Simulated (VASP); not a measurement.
# Si16C15N (a cell with a defect) in VASP: single point with PBE

Aim: the single point of Si16C15N (a cell with a defect) with PBE.

All numbers are computed with VASP 6.6.1; they aren't measurements. Logs are shortened: lines on timing, memory, paths and dates and some standing lists are left out, and cuts for length are marked.

## 1. The cell of the first run

The cell holds a defect, 32 atoms: a = 6.188 Å, b = 6.188 Å, c = 10.129 Å, α = 90.00°, β = 90.00°, γ = 120.00°.

## 2. Single point, PBE

The input, INCAR:

```
SYSTEM = Si16C15N
ALGO     = Normal         ! electronic algorithm
EDIFF    = 1E-6           ! SCF threshold, eV
ENCUT    = 520            ! plane-wave cutoff, eV
GGA      = PE             ! functional
GGA_COMPAT= .False.      
ISIF     = 2              ! what is computed and relaxed
ISMEAR   = -1             ! smearing method
LASPH    = .True.         ! aspherical terms in the spheres
LCHARG   = .True.         ! write CHGCAR
LELF     = .True.         ! ELF
LREAL    = Auto         
LVHAR    = .True.       
LWAVE    = .False.        ! write WAVECAR
NBANDS   = 86             ! bands
NELECT   = 130.0        
NELM     = 120            ! most SCF steps
PREC     = Accurate       ! precision mode
SIGMA    = 0.01           ! smearing width, eV
```

The input, KPOINTS:

```
Automatic mesh
0
Gamma
  2 2 2
  0.5 0.5 0.5
```

The input, POSCAR:

```
Si16C15N
1.0
    6.1879230256      0.0000000581      0.0000000000
   -3.0939615631      5.3588985078      0.0000000000
    0.0000000000      0.0000000000     10.1287833594
Si C N
16 15 1
Direct
    0.3336696435      0.1671502813      0.9392484841
    0.1659548225      0.3313872879      0.4526086806
    0.0067193912      0.0201260186      0.6853660496
    0.0003729923      0.0034044121      0.1877498981
    0.3304118079      0.6686206173      0.9389361608
    0.1634595327      0.8323312300      0.4360692351
    0.0453793391      0.4490754028      0.6689381247
   -0.0005812634      0.5005467950      0.1878782321
    0.8301744509      0.1674937484      0.9393112522
    0.6654331250      0.3347309113      0.4364014976
    0.4959796502      0.0010922789      0.6894083676
    0.4988197855      0.0003311382      0.1882223152
    0.8306725846      0.6700271790      0.9307234973
    0.6662136141      0.8322623402      0.4370035260
    0.4926856927      0.4995207599      0.6883240269
    0.4961483533      0.4994043912      0.1876134074
    0.3368564098      0.1671323717      0.7543715224
    0.1654051668      0.3352340657      0.2518683143
   -0.0037474371     -0.0108460069      0.4994761016
   -0.0015031375      0.0007809599      0.0006348855
    0.3386317299      0.6758192268      0.7554228881
    0.1655547580      0.8362028028      0.2491459607
   -0.0044787452      0.5021659233      0.4935740415
   -0.0044956254      0.5030978906     -0.0004793978
    0.8198347479      0.1567173010      0.7566023461
    0.6635532412      0.3341805730      0.2493048592
    0.4992399980     -0.0010082120      0.5007009295
    0.4991782647      0.0015327057      0.0042746085
    0.6648430365      0.8343080869      0.2501573552
    0.5086410268      0.5029328367      0.5012957850
    0.4994499166      0.5030732619      0.0003648569
    0.8220711775      0.6801974832      0.7552821309
```

Potentials or basis: VASP PAW PBE potentials, release 64 (Si, C, N).

Run with:

```bash
$ cat potpaw_PBE.64/Si/POTCAR potpaw_PBE.64/C/POTCAR potpaw_PBE.64/N/POTCAR > POTCAR
$ mpirun -np 1 vasp_std > vasp.out
```

OUTCAR:

```text
SYSTEM = Si16C15N
   EDIFF = 1E-6
   ENCUT = 520
   GGA = PE
   ISIF = 2
   ISMEAR = -1
   LASPH = .True.
   LREAL = Auto
   NELECT = 130.0
   NELM = 120
   PREC = Accurate

 ion  position               nearest neighbor table
   1  0.334  0.167  0.939-  17 1.87  28 1.89  20 1.90  31 1.90   9 3.07   5 3.07  16 3.08  11 3.08
                            12 3.09   4 3.09  13 3.09  13 3.10  15 3.10   5 3.11   3 3.11   9 3.12
   2  0.166  0.331  0.453-  23 1.88  19 1.89  30 1.90  18 2.03   7 2.54   3 2.89  15 2.96  10 3.08
                             6 3.08  14 3.09  14 3.10  10 3.11   6 3.11
   3  0.007  0.020  0.685-  25 1.88  19 1.89  17 1.91  32 1.96   7 2.55   2 2.89  15 2.99  11 3.09
                            11 3.10   9 3.10  14 3.11   1 3.11  13 3.11   6 3.13
   4  0.000  0.003  0.188-  22 1.89  18 1.89  20 1.90  29 1.91  16 3.07   8 3.08   1 3.09   6 3.09
                             9 3.09  12 3.09  12 3.09  14 3.10   8 3.11  16 3.12
   5  0.330  0.669  0.939-  21 1.86  24 1.90  31 1.90  28 1.90   1 3.07   8 3.08  12 3.09   9 3.09
                            11 3.09  13 3.09  16 3.09  13 3.10  15 3.10   9 3.10   1 3.11
   6  0.163  0.832  0.436-  19 1.85  23 1.86  22 1.89  27 1.91  14 3.08   8 3.08  10 3.08   2 3.08
                            12 3.09   4 3.09  10 3.11  14 3.11   2 3.11  11 3.12   3 3.13
   7  0.045  0.449  0.669-  23 1.86  21 1.87  25 1.87   2 2.54   3 2.55  15 2.63  11 3.14  10 3.15

   8  0.999  0.501  0.188-  18 1.89  22 1.90  26 1.90  24 1.91  16 3.08   6 3.08   4 3.08   5 3.08
                             9 3.09  10 3.09  12 3.09  12 3.10   4 3.11  16 3.11
   9  0.830  0.167  0.939-  25 1.85  28 1.89  24 1.90  20 1.90   1 3.07  13 3.08  12 3.08   8 3.09
                             4 3.09   5 3.09   5 3.10  11 3.10   3 3.10  13 3.11   1 3.12
  10  0.665  0.335  0.436-  23 1.86  30 1.86  26 1.90  27 1.91  14 3.08   6 3.08   2 3.08  12 3.09
                             8 3.09  16 3.09   6 3.11  14 3.11   2 3.11  11 3.12  15 3.13   7 3.15
  11  0.496  0.001  0.689-  17 1.86  25 1.86  21 1.87  27 1.91   1 3.08   3 3.09   5 3.09  15 3.09
                            15 3.09   9 3.10   3 3.10   6 3.12  10 3.12  14 3.14   7 3.14
  12  0.499  0.000  0.188-  28 1.86  29 1.89  22 1.89  26 1.89   9 3.08   1 3.09  10 3.09   6 3.09
                             5 3.09   8 3.09  16 3.09   4 3.09   4 3.09  14 3.10   8 3.10  16 3.10
  13  0.831  0.670  0.931-  32 1.78  20 1.91  24 1.91  31 1.91  15 3.05   9 3.08   5 3.09   1 3.09
                             1 3.10   5 3.10   9 3.11   3 3.11
  14  0.666  0.832  0.437-  19 1.88  30 1.88  29 1.89  27 1.90  10 3.08   6 3.08  16 3.09   2 3.09
                             4 3.10  12 3.10   2 3.10  15 3.11   3 3.11   6 3.11  10 3.11  11 3.14
  15  0.493  0.500  0.688-  32 1.89  30 1.90  21 1.90  17 1.90   7 2.63   2 2.96   3 2.99  13 3.05
                            11 3.09  11 3.09   5 3.10   1 3.10  14 3.11  10 3.13
  16  0.496  0.499  0.188-  18 1.89  26 1.89  31 1.90  29 1.90   4 3.07   8 3.08   1 3.08  10 3.09
                            12 3.09  14 3.09   5 3.09  12 3.10   8 3.11   4 3.12
  17  0.337  0.167  0.754-  11 1.86   1 1.87  15 1.90   3 1.91
  18  0.165  0.335  0.252-  16 1.89   8 1.89   4 1.89   2 2.03
  19  0.996  0.989  0.499-   6 1.85  14 1.88   3 1.89   2 1.89
  20  0.998  0.001  0.001-   4 1.90   9 1.90   1 1.90  13 1.91
  21  0.339  0.676  0.755-   5 1.86   7 1.87  11 1.87  15 1.90
  22  0.166  0.836  0.249-   4 1.89  12 1.89   6 1.89   8 1.90
  23  0.996  0.502  0.494-   7 1.86  10 1.86   6 1.86   2 1.88
  24  0.996  0.503  1.000-   5 1.90   9 1.90   8 1.91  13 1.91
  25  0.820  0.157  0.757-   9 1.85  11 1.86   7 1.87   3 1.88
  26  0.664  0.334  0.249-  16 1.89  12 1.89  10 1.90   8 1.90
  27  0.499  0.999  0.501-  14 1.90  11 1.91  10 1.91   6 1.91
  28  0.499  0.002  0.004-  12 1.86   9 1.89   1 1.89   5 1.90
  29  0.665  0.834  0.250-  12 1.89  14 1.89  16 1.90   4 1.91
  30  0.509  0.503  0.501-  10 1.86  14 1.88  15 1.90   2 1.90
  31  0.499  0.503  0.000-  16 1.90   5 1.90   1 1.90  13 1.91
  32  0.822  0.680  0.755-  13 1.78  15 1.89   3 1.96

  LATTYP: Found a hexagonal cell.
 ALAT       =     6.1879230256
 C/A-ratio  =     1.6368631797

  Lattice vectors:

 A1 = (   6.1879230256,   0.0000000581,   0.0000000000)
 A2 = (  -3.0939615631,   5.3588985078,   0.0000000000)
 A3 = (   0.0000000000,   0.0000000000,  10.1287833594)

Analysis of symmetry for initial positions (statically):
=====================================================================
 Subroutine PRICEL returns:
 Original cell was already a primitive cell.

 Routine SETGRP: Setting up the symmetry group for a
 hexagonal supercell.

 Subroutine GETGRP returns: Found  1 space group operations
 (whereof  1 operations were pure point group operations)
 out of a pool of 24 trial point group operations.

The static configuration has the point symmetry C_1 .

Analysis of symmetry for dynamics (positions and initial velocities):
=====================================================================
 Subroutine PRICEL returns:
 Original cell was already a primitive cell.

 Routine SETGRP: Setting up the symmetry group for a
 hexagonal supercell.

 Subroutine GETGRP returns: Found  1 space group operations
 (whereof  1 operations were pure point group operations)
[... 107 lines left out ...]
     0.093302756  0.093302756  0.049364270

  Shift w.r.t. Gamma in fractional coordinates (k-lattice)
     0.500000000  0.500000000  0.500000000

 Subroutine IBZKPT returns following result:
 ===========================================

 Found     12 irreducible k-points:

 Following reciprocal coordinates:
            Coordinates               Weight
  0.250000  0.250000  0.250000      2.000000
 -0.250000  0.500000  0.250000      2.000000
  0.500000  0.250000  0.250000      2.000000
 -0.250000 -0.250000  0.250000      2.000000
  0.250000  0.500000  0.250000      2.000000
  0.500000 -0.250000  0.250000      2.000000
 -0.250000  0.250000  0.250000      2.000000
 -0.250000  0.000000  0.250000      2.000000
 -0.000000 -0.250000  0.250000      2.000000
  0.250000 -0.250000  0.250000      2.000000
  0.250000 -0.000000  0.250000      2.000000
  0.000000  0.250000  0.250000      2.000000
   k-points           NKPTS =     12   k-points in BZ     NKDIM =     12   number of bands    NBANDS=     86
   number of dos      NEDOS =    301   number of ions     NIONS =     32
   total plane-waves  NPLWV = 184320
   dimension x,y,z NGX =    48 NGY =   48 NGZ =   80
   dimension x,y,z NGXF=    96 NGYF=   96 NGZF=  160
   ions per type =              16  15   1
   NGX,Y,Z   is equivalent  to a cutoff of  12.90, 12.90, 13.13 a.u.
   NGXF,Y,Z  is equivalent  to a cutoff of  25.79, 25.79, 26.26 a.u.
 SYSTEM =  Si16C15N
   PREC   = accura    normal or accurate (medium, high low for compatibility)
   ISTART =      0    job   : 0-new  1-cont  2-samecut
   ICHARG =      2    charge: 1-file 2-atom 10-const
   ISPIN  =      1    spin polarized calculation?
   LNONCOLLINEAR =      F non collinear calculations
   LSORBIT =      F    spin-orbit coupling
   LASPH  =      T    aspherical Exc in radial PAW
   ENCUT  =  520.0 eV  38.22 Ry    6.18 a.u.  11.51 11.51 18.83*2*pi/ulx,y,z
   NELM   =    120;   NELMIN=  2; NELMDL= -5     # of ELM steps
   EDIFF  = 0.1E-05   stopping-criterion for ELM
   LREAL  =      T    real-space projection
   EDIFFG = 0.1E-04   stopping-criterion for IOM
   NSW    =      0    number of steps for IOM
   IBRION =     -1    ionic relax: 0-MD 1-quasi-New 2-CG
   NFREE  =      0    steps in history (QN), initial steepest desc. (CG)
   ISIF   =      2    stress and relaxation
   ISYM   =      2    0-nonsym 1-usesym 2-fastsym
   POTIM  = 0.5000    time-step for ionic-motion
   TEBEG  =    0.0;   TEEND  =   0.0 temperature during run
   PSTRESS=    0.0 pullay stress
   NELECT =     130.0000    total number of electrons
   NUPDOWN=      -1.0000    fix difference up-down
   EMIN   =  10.00;   EMAX   =-10.00  energy-range for DOS
   EFERMI =   0.00;   METHOD = LEGACY
   ISMEAR =    -1;   SIGMA  =   0.01  broadening in eV -4-tet -1-fermi 0-gaus
   EFERMI_NEDOS =   21; number of points for ismear=-14 and -15
   IALGO  =     38    algorithm
   IMIX   =      4    mixing-type and parameters
     AMIX     =   0.40;   BMIX     =  1.00
     AMIX_MAG =   1.60;   BMIX_MAG =  1.00
  volume/ion in A,a.u.               =      10.50        70.83
  Fermi-wavevector in a.u.,A,eV,Ry     =   1.193063  2.254562 19.366523  1.423399
  Thomas-Fermi vector in A             =   2.329086
   LORBIT       =      0    0 simple, 1 ext, 2 COOP (PROOUT), +10 PAW based schemes
   GGA     = PE    functional components
   LHFCALC =     F    Hartree Fock is set to
   AEXX    =    0.0000 exact exchange contribution
   IVDW    =     0    specifies the selected vdW correction
   LEPSILON=     F    determine dielectric tensor
   LRPA    =     F    only Hartree local field effects (RPA)
 non-spin polarized calculation
  energy-cutoff  :      520.00
  volume of cell :      335.88
 maximum number of plane-waves:      9064
 NGX is ok and might be reduce to    48
   NGX = 23   NGY = 23   NGZ = 37

 number of electron     130.0000004 magnetization

 Free energy of the ion-electron system (eV)
  ---------------------------------------------------
  ext. energy  EPLUGINS =         0.00000000
  ---------------------------------------------------
  free energy    TOTEN  =      -229.19830548 eV

  energy without entropy =     -229.19830547  energy(sigma->0) =     -229.19830548

 E-fermi :  10.4275     XC(G=0): -11.3278

 val. band max:       10.2434825318   @ k =   0.5000   0.2500   0.2500
 cond. band min:      10.6136783795   @ k =  -0.2500   0.2500   0.2500
 fundamental gap:      0.3701958477
 Fermi energy:        10.4274824774

 k-point     1 :       0.2500    0.2500    0.2500
  band No.  band energies     occupation
      1      -7.1642      2.00000
      2      -6.3951      2.00000
      3      -5.9685      2.00000
      4      -5.6308      2.00000
      5      -5.3256      2.00000
      6      -5.0841      2.00000
[... 949 lines left out ...]
     76      13.1181      0.00000
     77      13.2845      0.00000
 [bands above 77 left out]

------------------------ aborting loop because EDIFF is reached ----------------------------------------

  FORCE on cell =-STRESS in cart. coord.  units (eV):
  Direction    XX          YY          ZZ          XY          YZ          ZX
  --------------------------------------------------------------------------------------
  -------------------------------------------------------------------------------------
  Total       14.2699790     10.0318681     14.3974014     -3.4358108      0.9469497     -1.8530322
  in kB       68.0700700     47.8536066     68.6778951    -16.3893640      4.5171007     -8.8392585
  external PRESSURE =      61.5338572 kB  Pullay stress =       0.0000000 kB

 VOLUME and BASIS-vectors are now :
 -----------------------------------------------------------------------------
  energy-cutoff  :      520.00
  volume of cell :      335.88
      direct lattice vectors                 reciprocal lattice vectors
     6.187923026  0.000000058  0.000000000     0.161605112  0.093302757  0.000000000
    -3.093961563  5.358898508  0.000000000    -0.000000002  0.186605511  0.000000000
     0.000000000  0.000000000 10.128783359     0.000000000  0.000000000  0.098728541

 POSITION                                       TOTAL-FORCE (eV/Angst)
 -----------------------------------------------------------------------------------
      1.54757      0.89574      9.51344        -0.067502      0.065575      0.121041
      0.00162      1.77587      4.58438         0.232642     -0.040096     -0.034559
     -0.02069      0.10785      6.94192         0.123591     -0.328426      0.135029
     -0.00823      0.01824      1.90168        -0.122422      0.057592      0.180913
     -0.02412      3.58307      9.51028         0.009761      0.117850      0.088959
     -1.56373      4.46038      4.41685         0.101382     -0.199659      0.129649
[... 24 lines left out ...]
      1.53407      2.69592      0.00370         0.060640     -0.113562     -0.109121
      2.98241      3.64511      7.65009        -0.261880      0.157249     -0.133882
 -----------------------------------------------------------------------------------
    total drift:                                0.036988     -0.021592     -0.038081

  FREE ENERGIE OF THE ION-ELECTRON SYSTEM (eV)
  ---------------------------------------------------
  free  energy   TOTEN  =      -229.1983054762 eV

  energy  without entropy=     -229.1983054746  energy(sigma->0) =     -229.19830548
```

Wall time 21 min (1 thread of AMD EPYC 7R13, shared host); peak memory 0.52 GiB.

What came out:

- Free energy: -229.1983 eV
- Largest force: 0.480 eV/Å

Forces on the atoms (eV/Å):
```
Si  -0.068  0.066  0.121
Si   0.233 -0.040 -0.035
Si   0.124 -0.328  0.135
Si  -0.122  0.058  0.181
Si   0.010  0.118  0.089
Si   0.101 -0.200  0.130
Si  -0.007  0.129  0.231
Si  -0.142  0.051  0.169
Si  -0.038  0.017  0.120
Si   0.144  0.071  0.123
Si   0.177 -0.112  0.131
Si  -0.104  0.105  0.188
Si  -0.094  0.050  0.113
Si   0.269 -0.175  0.195
Si   0.149  0.109  0.046
Si  -0.053  0.088  0.159
C   -0.143  0.002 -0.145
C    0.157 -0.154 -0.107
C   -0.354  0.212 -0.006
C    0.035 -0.013 -0.135
C   -0.010 -0.126 -0.366
C    0.158 -0.149 -0.060
C   -0.064  0.029 -0.059
C    0.102 -0.039 -0.116
C   -0.024  0.212 -0.430
C    0.163 -0.086 -0.074
C   -0.146  0.091 -0.022
C   -0.032 -0.123 -0.098
C    0.086 -0.017 -0.164
C   -0.304  0.112 -0.068
C    0.061 -0.114 -0.109
N   -0.262  0.157 -0.134
```

Levels at points of the mesh, in eV from the Fermi level:
| k point | band 63 | band 64 | band 65 | band 66 | band 67 | band 68 |
| --- | --- | --- | --- | --- | --- | --- |
| (0.25, 0.25, 0.25) | -3.31 | -3.00 | -0.23 | 1.02 | 1.42 | 1.49 |

Caveat: the k points lie up to 0.59 Å⁻¹ apart; the cell carries a net charge on a neutralising background, which shifts energy and pressure; the cell is charged against a uniform background, so pressure and absolute levels hang on convention.
